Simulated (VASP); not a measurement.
# Gap, carriers and strain in Ta2PdSe6, part 2 of 3

Aim: the gap of Ta2PdSe6, the masses at its band edges and their response to strain. The start is a computed cell from the Materials Project.

VASP 6.6.1, plane waves and PAW; the level of theory is named at each step.

So far: The starting structure; Relaxation of the atoms.

### Step 3. Bands on a dense mesh

Level of this step: LDA; plane waves and PAW (Ta_pv, Pd, Se) (VASP).

A dense even mesh and a path are solved together, since either alone can miss a band edge.

INCAR

```
SYSTEM = Ta2PdSe6
PREC = Accurate
ENCUT = 400
EDIFF = 1E-06
NELM = 100
ISMEAR = 0
SIGMA = 0.02
LREAL = .FALSE.
ALGO = Normal
GGA = CA
NBANDS = 56
LORBIT = 11
LWAVE = .FALSE.
LCHARG = .FALSE.
KPAR = 8
ISIF = 2
```

POSCAR

```
Ta2PdSe6
1.0
    6.5689680000     -1.6998340000      0.0000000000
    6.5689680000      1.6998340000      0.0000000000
   -5.0943160000      0.0000000000      9.4678490000
Ta Pd Se
2 1 6
Direct
    0.6773901196      0.6773901196      0.2895620283
    0.3226098804      0.3226098804      0.7104379717
    0.0000000000      0.0000000000      0.0000000000
    0.2112206589      0.2112206589      0.1307840231
    0.7887793411      0.7887793411      0.8692159769
    0.6676103896      0.6676103896      0.5381138066
    0.0111043825      0.0111043825      0.2343583461
    0.9888956175      0.9888956175      0.7656416539
    0.3323896104      0.3323896104      0.4618861934
```

KPOINTS

```
Automatic mesh
0
Gamma
12 12 4
0 0 0
```

KPOINTS_OPT

```
Line mode
24
Line-mode
Reciprocal
  0.00000000   0.00000000   0.50000000 X
  0.00000000   0.00000000   0.00000000 GAMMA

  0.00000000   0.00000000   0.00000000 GAMMA
  0.00000000  -0.50000000   0.00000000 Y

  0.00000000  -0.50000000   0.50000000 L
  0.00000000   0.00000000   0.00000000 GAMMA

  0.00000000   0.00000000   0.00000000 GAMMA
  0.50000000   0.50000000  -0.50000000 Z

  0.50000000   0.50000000   0.00000000 N
  0.00000000   0.00000000   0.00000000 GAMMA

  0.00000000   0.00000000   0.00000000 GAMMA
  0.50000000   0.00000000  -0.50000000 M

  0.50000000   0.00000000   0.00000000 R
  0.00000000   0.00000000   0.00000000 GAMMA
```

PAW data sets: Ta_pv, Pd and Se (LDA family, release 64).

Launch:

```sh
$ mpirun -np 8 vasp_std
```

The program printed:

```text
[banner, memory and clock lines left out]
running    8 mpi-ranks, on    1 nodes
 distrk:  each k-point on    1 cores,    8 groups
 distr:  one band on    1 cores,    1 groups

 POSCAR found type information on POSCAR TaPdSe
 POSCAR found :  3 types and       9 ions
 [... a notice as in an earlier step ...]

 LDA part: xc-table for (Slater(with rela. corr.)+CA(PZ))
 , standard interpolation
 POSCAR, INCAR and KPOINTS ok, starting setup
 FFT: planning ... GRIDC
 FFT: planning ... GRID_SOFT
 FFT: planning ... GRID
 WAVECAR not read
 entering main loop
       N       E                     dE             d eps       ncg     rms          rms(c)
DAV:   1     0.404951841113E+03    0.40495E+03   -0.26865E+04 19536   0.882E+02
DAV:   2    -0.390901412544E+02   -0.44404E+03   -0.42095E+03 21720   0.238E+02
DAV:   3    -0.660431903708E+02   -0.26953E+02   -0.26517E+02 22456   0.564E+01
DAV:   4    -0.664500088106E+02   -0.40682E+00   -0.40621E+00 21960   0.742E+00
DAV:   5    -0.664563459049E+02   -0.63371E-02   -0.63366E-02 22824   0.917E-01    0.239E+01
DAV:   6    -0.638183812532E+02    0.26380E+01   -0.84955E+00 20656   0.155E+01    0.112E+01
DAV:   7    -0.633739947429E+02    0.44439E+00   -0.24726E+00 19624   0.909E+00    0.637E+00
DAV:   8    -0.631917707350E+02    0.18222E+00   -0.39544E-01 21272   0.389E+00    0.977E-01
DAV:   9    -0.631881602606E+02    0.36105E-02   -0.52237E-02 21256   0.116E+00    0.482E-01
DAV:  10    -0.631854742423E+02    0.26860E-02   -0.86556E-03 21184   0.644E-01    0.263E-01
DAV:  11    -0.631851939686E+02    0.28027E-03   -0.34982E-03 21312   0.306E-01    0.813E-02
DAV:  12    -0.631851491983E+02    0.44770E-04   -0.48247E-04 20920   0.946E-02    0.594E-02
DAV:  13    -0.631851552669E+02   -0.60685E-05   -0.35093E-05 22400   0.291E-02    0.222E-02
DAV:  14    -0.631851524720E+02    0.27949E-05   -0.10497E-05 21352   0.190E-02    0.655E-03
DAV:  15    -0.631851526217E+02   -0.14978E-06   -0.14935E-06 13104   0.465E-03
   1 F= -.63185153E+02 E0= -.63184902E+02  d E =-.501940E-03
 Start KPOINTS_OPT (optional k-point list driver)
k-point batch [1-164\168]
       N       E                     dE             ncg
DAV:   1     0.367376383971E+04   -0.11896E+06    19664
DAV:   2    -0.690849141676E+05   -0.72759E+05    21952
DAV:   3    -0.734361531828E+05   -0.43512E+04    22392
DAV:   4    -0.735058092731E+05   -0.69656E+02    21352
DAV:   5    -0.735072308012E+05   -0.14215E+01    24624
DAV:   6    -0.735072690208E+05   -0.38220E-01    22528
DAV:   7    -0.735072709275E+05   -0.19067E-02    24472
DAV:   8    -0.735072709698E+05   -0.42348E-04    17440
DAV:   9    -0.735072709721E+05   -0.22626E-05    13352
DAV:  10    -0.735072709726E+05   -0.50972E-06    13112
k-point batch [165-168\168]
       N       E                     dE             ncg
DAV:   1     0.120233827804E+06   -0.25974E+03      464
DAV:   2     0.118409401336E+06   -0.18244E+04      528
DAV:   3     0.118303358890E+06   -0.10604E+03      552
DAV:   4     0.118301601632E+06   -0.17573E+01      504
DAV:   5     0.118301565213E+06   -0.36419E-01      584
DAV:   6     0.118301564095E+06   -0.11184E-02      552
DAV:   7     0.118301564042E+06   -0.52943E-04      608
DAV:   8     0.118301564041E+06   -0.11719E-05      424
DAV:   9     0.118301564041E+06   -0.42666E-07      328
```

Elapsed: 4.8 min, on 8 MPI ranks of Intel Xeon 6975P-C (Granite Rapids), shared host; peak memory 13 GiB; 38 min of CPU time.

From OUTCAR (step 3):

```text
The static configuration has the point symmetry C_2h.

 Found    164 irreducible k-points:

   k-points           NKPTS =    164   k-points in BZ     NKDIM =    164   number of bands    NBANDS=     56

   NELECT =      68.0000    total number of electrons

 E-fermi :   3.6682

 k-point     1 :       0.0000    0.0000    0.0000
  band No.  band energies     occupation
    ...
     30       2.3076      2.00000
     31       2.6039      2.00000
     32       3.0191      2.00000
     33       3.6559      1.61244
     34       3.6771      0.52791
     35       4.1036      0.00000
     36       5.0217      0.00000
     37       5.3601      0.00000
     38       5.5197      0.00000
     39       6.0840      0.00000
    ...

 k-point     2 :       0.0833    0.0000   -0.0000
  band No.  band energies     occupation
    ...
     30       2.3891      2.00000
     31       2.6526      2.00000
     32       3.0576      2.00000
     33       3.1739      2.00000
     34       3.5810      2.00000
     35       4.2594      0.00000
     36       5.0903      0.00000
     37       5.2666      0.00000
     38       5.7048      0.00000
     39       6.0842      0.00000
    ...

  Total       -2.2274807     -5.2608729     -5.7549687      0.0000000      0.0000000     -0.6562430
  in kB      -16.8787220    -39.8642329    -43.6082411      0.0000000      0.0000000     -4.9726772
  external PRESSURE =     -33.4503987 kB  Pullay stress =       0.0000000 kB

 POSITION                                       TOTAL-FORCE (eV/Angst)
 -----------------------------------------------------------------------------------
      7.42439      0.00000      2.74153        -0.005486      0.000000      0.030317
      0.61923      0.00000      6.72632         0.005486      0.000000     -0.030317
      0.00000      0.00000      0.00000         0.000000      0.000000      0.000000
      2.10875      0.00000      1.23824         0.028054      0.000000     -0.011959
      5.93487      0.00000      8.22961        -0.028054      0.000000      0.011959
      6.02970      0.00000      5.09478         0.003496      0.000000      0.023356
     -1.04801      0.00000      2.21887         0.001074      0.000000      0.007175
      9.09163      0.00000      7.24898        -0.001074      0.000000     -0.007175
      2.01392      0.00000      4.37307        -0.003496      0.000000     -0.023356
 -----------------------------------------------------------------------------------
    total drift:                               -0.000000      0.000000      0.000000

  FREE ENERGIE OF THE ION-ELECTRON SYSTEM (eV)
  ---------------------------------------------------
  free  energy   TOTEN  =       -63.1851526217 eV

  energy  without entropy=      -63.1846506813  energy(sigma->0) =      -63.18490165

 total charge
# of ion       s       p       d       tot
------------------------------------------
    1        0.301   6.172   2.312   8.785
    2        0.301   6.172   2.312   8.785
    3        0.469   0.546   8.524   9.538
    4        1.478   2.336   0.053   3.867
    5        1.478   2.336   0.053   3.867
    6        1.477   2.332   0.048   3.858
    7        1.480   2.317   0.053   3.850
    8        1.480   2.317   0.053   3.850
    9        1.477   2.332   0.048   3.858
--------------------------------------------------
tot          9.943  26.859  13.457  50.258

[... 5 parts as in an earlier step ...]

[... 7 further parts left out ...]
```

This step gave:

```
SCF cycles              : 15
bands                   : 56
irreducible k-points    : 164
free energy (TOTEN)     : -63.1852 eV
energy at zero smearing : -63.1849 eV
Fermi energy            : 3.668 eV
pressure                : -3.345 GPa
```

Electronic bands along the path, in eV, zero at the Fermi level; # counts the bands kept:

```tsv
point	#19	#20	#21	#22	#23	#24	#25	#26
X	-0.82	-0.68	-0.68	0.41	0.41	0.72	1.09	2.10
0.48 of the way	-1.01	-0.77	-0.27	0.15	0.62	0.96	1.24	2.17
Γ	-1.06	-0.65	-0.01	0.01	0.44	1.35	1.69	1.85
0.48 of the way	-1.35	-1.26	-0.86	-0.16	0.98	1.67	1.72	2.03
Y	-1.25	-1.21	-0.93	-0.66	-0.04	1.22	1.67	2.72
jump to L	-1.27	-1.21	-0.84	-0.63	0.02	1.24	1.70	2.76
0.48 of the way	-1.38	-1.34	-0.93	-0.18	1.08	1.67	1.78	1.87
Γ	-1.06	-0.65	-0.01	0.01	0.44	1.35	1.69	1.85
0.48 of the way	-1.33	-0.83	-0.06	-0.02	0.41	1.04	1.65	1.99
Z	-1.31	-1.11	-0.05	0.09	0.38	0.67	1.80	1.85
jump to N	-1.16	-0.85	-0.65	0.38	0.40	0.64	1.17	1.88
0.52 of the way	-1.13	-0.80	-0.29	0.02	0.57	0.91	1.23	2.05
Γ	-1.06	-0.65	-0.01	0.01	0.44	1.35	1.69	1.85
0.52 of the way	-1.38	-1.34	-0.93	-0.18	1.08	1.67	1.78	1.87
M	-1.27	-1.21	-0.84	-0.63	0.02	1.24	1.70	2.76
jump to R	-1.25	-1.21	-0.93	-0.66	-0.04	1.22	1.67	2.72
0.52 of the way	-1.35	-1.26	-0.86	-0.16	0.98	1.67	1.72	2.03
Γ	-1.06	-0.65	-0.01	0.01	0.44	1.35	1.69	1.85
```

Of the projections kept (Ta, Pd, Se), the largest for each band there; the rest of the weight can lie on other orbitals:

```tsv
point	#19	#20	#21	#22	#23	#24	#25	#26
X	Se 0.57	Se 0.90	Se 0.36	Ta 0.68	Ta 0.42	Se 0.86	Se 0.56	Ta 0.66
Γ	Se 0.65	Se 0.76	Ta 0.74	Se 0.65	Se 0.90	Se 0.53	Se 0.44	Ta 0.58
Y	Se 0.83	Se 0.72	Se 0.77	Pd 0.78	Ta 0.78	Ta 0.53	Se 0.43	Ta 0.84
L	Se 0.83	Se 0.46	Se 0.77	Pd 0.76	Ta 0.73	Ta 0.63	Se 0.49	Ta 0.88
Γ	Se 0.65	Se 0.76	Ta 0.74	Se 0.65	Se 0.90	Se 0.53	Se 0.44	Ta 0.58
Z	Ta 0.36	Se 0.73	Se 0.64	Ta 0.52	Se 0.87	Ta 0.58	Ta 0.65	Se 0.47
```

At -3.3 GPa the cell is away from the equilibrium volume of this level: left free, it would shrink.

[end of part 2 of 3]

[Lines on the potential files, build, host, timing and source positions are cut from VASP's logs without a mark.]

[Logs are printed without paths, hosts, clocks, repeated set-up lines and the standing remarks that a program may print on its own settings, such as how far it seeks lower states.]

[Hosts, paths, dates, database ids (printed as entryN), source tags and the programs' standing remarks are cut or masked in the printed files.]

[In band tables of VASP the shares of atoms and orbitals are scaled to a sum of 1 inside the atoms' spheres.]
